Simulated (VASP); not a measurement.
# CdS (P3m1) in VASP: notebook, part 2 of 4

VASP 6.6.1. Earlier steps stand in the parts before.

## (3) G0W0 quasiparticle levels, PBE

Input file POSCAR:

```
CdS
1.0
    4.2611695877      0.0000000000      0.0000000000
   -2.1305847939      3.6902811128      0.0000000000
    0.0000000000      0.0000000000      5.8041729400
Cd S
1 1
Direct
    0.0000000000      0.0000000000      0.4426919200
    0.6666666667      0.3333333333      0.4343080800
```

Input file INCAR.step1:

```
SYSTEM = CdS
  PREC = Accurate
  ENCUT = 450
  EDIFF = 1E-8
  ISMEAR = 0
  SIGMA = 0.01
  LREAL = .False.
  LASPH = .True.
  NELM = 100
  ALGO = Normal
  LWAVE = .True.
  LCHARG = .False.
  GGA = PE
```

Input file INCAR.step2:

```
SYSTEM = CdS
  PREC = Accurate
  ENCUT = 450
  EDIFF = 1E-8
  ISMEAR = 0
  SIGMA = 0.01
  LREAL = .False.
  LASPH = .True.
  NELM = 1
  ALGO = Exact
  LWAVE = .True.
  LCHARG = .False.
  GGA = PE
  NBANDS = 118
  LOPTICS = .True.
  ISTART = 1
```

Input file INCAR.step3:

```
SYSTEM = CdS
  PREC = Accurate
  ENCUT = 450
  EDIFF = 1E-8
  ISMEAR = 0
  SIGMA = 0.01
  LREAL = .False.
  LASPH = .True.
  ALGO = EVGW0
  LWAVE = .False.
  LCHARG = .False.
  GGA = PE
  NELMGW = 1
  NBANDS = 118
  ENCUTGW = 150
  NOMEGA = 48
  PRECFOCK = Fast
  ISTART = 1
  NBANDSGW = 17
```

Input file KPOINTS:

```
regular mesh
0
Gamma
  2 2 1
  0 0 0
```

Potentials or basis: VASP PAW PBE potentials, release 64 (Cd_GW, S_GW).

Run with:

```console
$ cat potpaw_PBE.64/Cd_GW/POTCAR potpaw_PBE.64/S_GW/POTCAR > POTCAR
$ cp INCAR.step1 INCAR
$ mpirun -np 1 vasp_std > vasp.out
$ cp INCAR.step2 INCAR
$ mpirun -np 1 vasp_std > vasp.out
$ cp INCAR.step3 INCAR
$ mpirun -np 1 vasp_std > vasp.out
```

OUTCAR:

```text
SYSTEM = CdS
   PREC = Accurate
   ENCUT = 450
   EDIFF = 1E-8
   ISMEAR = 0
   LREAL = .False.
   LASPH = .True.
   GGA = PE
   NELMGW = 1
   ENCUTGW = 150
   PRECFOCK = Fast
   ISTART = 1

 Found      2 irreducible k-points:

 Following reciprocal coordinates:
            Coordinates               Weight
  0.000000  0.000000  0.000000      1.000000
  0.500000 -0.000000  0.000000      3.000000
   k-points           NKPTS =      2   k-points in BZ     NKDIM =      4   number of bands    NBANDS=    118
   number of dos      NEDOS =    301   number of ions     NIONS =      2
   total plane-waves  NPLWV =  36000
   dimension x,y,z NGX =    30 NGY =   30 NGZ =   40
   dimension x,y,z NGXF=    60 NGYF=   60 NGZF=   80
   ions per type =               1   1
   NGX,Y,Z   is equivalent  to a cutoff of  11.70, 11.70, 11.46 a.u.
   NGXF,Y,Z  is equivalent  to a cutoff of  23.41, 23.41, 22.91 a.u.
 SYSTEM =  CdS
   PREC   = accura    normal or accurate (medium, high low for compatibility)
   ISTART =      1    job   : 0-new  1-cont  2-samecut
   ICHARG =      0    charge: 1-file 2-atom 10-const
   ISPIN  =      1    spin polarized calculation?
   LNONCOLLINEAR =      F non collinear calculations
   LSORBIT =      F    spin-orbit coupling
   LASPH  =      T    aspherical Exc in radial PAW
   ENCUT  =  450.0 eV  33.07 Ry    5.75 a.u.   7.37  7.37 10.04*2*pi/ulx,y,z
   NELM   =     60;   NELMIN=  2; NELMDL=  0     # of ELM steps
   EDIFF  = 0.1E-07   stopping-criterion for ELM
   LREAL  =      F    real-space projection
   EDIFFG = 0.1E-06   stopping-criterion for IOM
   NSW    =      0    number of steps for IOM
   IBRION =     -1    ionic relax: 0-MD 1-quasi-New 2-CG
   NFREE  =      0    steps in history (QN), initial steepest desc. (CG)
   ISIF   =      0    stress and relaxation
   ISYM   =      3    0-nonsym 1-usesym 2-fastsym
   POTIM  = 0.5000    time-step for ionic-motion
   TEBEG  =    0.0;   TEEND  =   0.0 temperature during run
   PSTRESS=    0.0 pullay stress
   NELECT =      18.0000    total number of electrons
   NUPDOWN=      -1.0000    fix difference up-down
   EMIN   =  10.00;   EMAX   =-10.00  energy-range for DOS
   EFERMI =   0.00;   METHOD = LEGACY
   ISMEAR =     0;   SIGMA  =   0.01  broadening in eV -4-tet -1-fermi 0-gaus
   EFERMI_NEDOS =   21; number of points for ismear=-14 and -15
   IALGO  =     38    algorithm
   IMIX   =      4    mixing-type and parameters
     AMIX     =   0.40;   BMIX     =  1.00
     AMIX_MAG =   1.60;   BMIX_MAG =  1.00
  volume/ion in A,a.u.               =      45.64       307.96
  Fermi-wavevector in a.u.,A,eV,Ry     =   0.952919  1.800756 12.354841  0.908055
  Thomas-Fermi vector in A             =   2.081527
   LORBIT       =      0    0 simple, 1 ext, 2 COOP (PROOUT), +10 PAW based schemes
   GGA     = PE    functional components
   LHFCALC =     T    Hartree Fock is set to
   PRECFOCK=fast      Normal, Fast or Accurate (Low or Medium for compatibility)
   ENCUT4O =  -1.0   cutoff for four orbital integrals eV
   NKREDX  =     1    reduce k-point grid by
   NKREDY  =     1    reduce k-point grid by
   NKREDZ  =     1    reduce k-point grid by
   AEXX    =    1.0000 exact exchange contribution
   HFSCREEN=    0.0000 screening length (either q_TF or 0.3 A-1)
   HFSCREENC=   0.0000 screening length for correlation (either q_TF or 0.3 A-1)
   ENCUTFOCK=  -1.0 apply spherical cutoff to Coloumb kernel
   IVDW    =     0    specifies the selected vdW correction
   LEPSILON=     F    determine dielectric tensor
   LRPA    =     F    only Hartree local field effects (RPA)
   LRPAFORCE           =     F    calculate RPA forces
   ENCUTGW             = 150.0    cutoff for response function in eV
   ENCUTGWSOFT         = 120.0    soft cutoff for Coulomb kernel in GW response function in eV
   ENCUTLF             =  -1.0    cutoff for local field effects
   NELMGW              =     1    number of iterations in solving QP/BSE equation
   NELMHF              =     1    number of iterations in the inner HF iteration
   NKREDLFX            =     1    NKREDLFY  =   1   NKREDLFZ  =   1
 non-spin polarized calculation
 Gauss-broadening in eV      SIGMA  =   0.01
  energy-cutoff  :      450.00
  volume of cell :       91.27
 maximum number of plane-waves:      1995
 NGX is ok and might be reduce to    30
  NGX = 16; NGY = 16; NGZ = 24
   NGX = 15   NGY = 15   NGZ = 21
 maximum number of plane-waves:       401

 QP shifts <psi_nk| G(iteration)W_0 |psi_nk>: iteration 1
 for sc-GW calculations column KS-energies equals QP-energies in previous step
 and V_xc(KS)=  KS-energies - (<T + V_ion + V_H > + <T+V_H+V_ion>^1  + <V_x>^1)

 k-point   1 :       0.0000    0.0000    0.0000
  band No.  KS-energies  QP-energies   sigma(KS)   V_xc(KS)     V^pw_x(r,r')   Z            occupation Imag(sigma)

      1     -12.6089     -12.8225     -13.7246     -13.3469     -21.1835       0.5657       2.0000       0.8685
      2      -8.9457     -10.3892     -17.3119     -15.2137     -23.0175       0.6880       2.0000       0.2263
      3      -8.9457     -10.3892     -17.3119     -15.2137     -23.0175       0.6880       2.0000       0.2263
      4      -8.5129     -10.1669     -17.9061     -15.5392     -23.4465       0.6988       2.0000       0.1544
      5      -8.5129     -10.1669     -17.9061     -15.5392     -23.4465       0.6988       2.0000       0.1544
      6      -8.3079      -9.8852     -17.6223     -15.3258     -23.0296       0.6868       2.0000       0.1614
[... 9 lines left out ...]
     16      10.3591      10.8058      -8.6438      -9.2581      -3.9278       0.7270       0.0000      -0.2031
     17      10.3591      10.8058      -8.6438      -9.2581      -3.9278       0.7270       0.0000      -0.2031

 k-point   2 :       0.5000   -0.0000    0.0000
  band No.  KS-energies  QP-energies   sigma(KS)   V_xc(KS)     V^pw_x(r,r')   Z            occupation Imag(sigma)

      1     -12.2641     -12.5370     -14.2120     -13.7400     -21.5420       0.5783       2.0000       0.7824
      2      -8.7267     -10.3365     -17.7606     -15.4394     -23.2343       0.6935       2.0000       0.1712
      3      -8.6654     -10.1596     -17.6519     -15.5024     -23.3178       0.6951       2.0000       0.2085
      4      -8.6137     -10.2464     -17.7275     -15.3801     -23.2919       0.6955       2.0000       0.1725
      5      -8.5278     -10.1655     -17.8743     -15.5166     -23.4186       0.6946       2.0000       0.1532
      6      -8.0476      -9.4582     -17.3466     -15.3338     -22.8916       0.7008       2.0000       0.2436
[... 9 lines left out ...]
     16       9.4319       9.5955      -8.4258      -8.6585      -3.4910       0.7029       0.0000      -0.2979
     17       9.6262       9.8421      -8.2038      -8.4982      -3.5384       0.7332       0.0000      -0.2460
```

OUTCAR.step1:

```text
SYSTEM = CdS
   PREC = Accurate
   ENCUT = 450
   EDIFF = 1E-8
   ISMEAR = 0
   LREAL = .False.
   LASPH = .True.
[... 137 lines left out ...]
      0.00000      0.00000      2.56946         0.000000     -0.000000      0.030581
      2.13058      1.23009      2.52080        -0.000000      0.000000     -0.030581
 -----------------------------------------------------------------------------------
    total drift:                               -0.000000      0.000000     -0.000328

  FREE ENERGIE OF THE ION-ELECTRON SYSTEM (eV)
  ---------------------------------------------------
  free  energy   TOTEN  =        -4.8909765646 eV

  energy  without entropy=       -4.8909765646  energy(sigma->0) =       -4.89097656
```

Run time: 66 s. Hardware: 1 thread of AMD EPYC 7R13 (Zen 3), shared host; peak memory 0.65 GiB.

The run converged, but some of its settings lie outside the range that counts as converged, so its numbers aren't taken as properties of the crystal.

Results:

```yaml
Band_gap_on_the_k_mesh_mean-field_level: 1.26 eV, direct
Quasiparticle_gap: 1.87 eV
Least_direct_quasiparticle_gap: 1.87 eV
```

Caveat: the k mesh is coarse (spacing up to 1.08 Å⁻¹), so the values aren't converged; bands, screening cutoff and mesh are small and nothing is extrapolated, so the quasiparticle values aren't converged.

(Continued in part 3 of 4.)
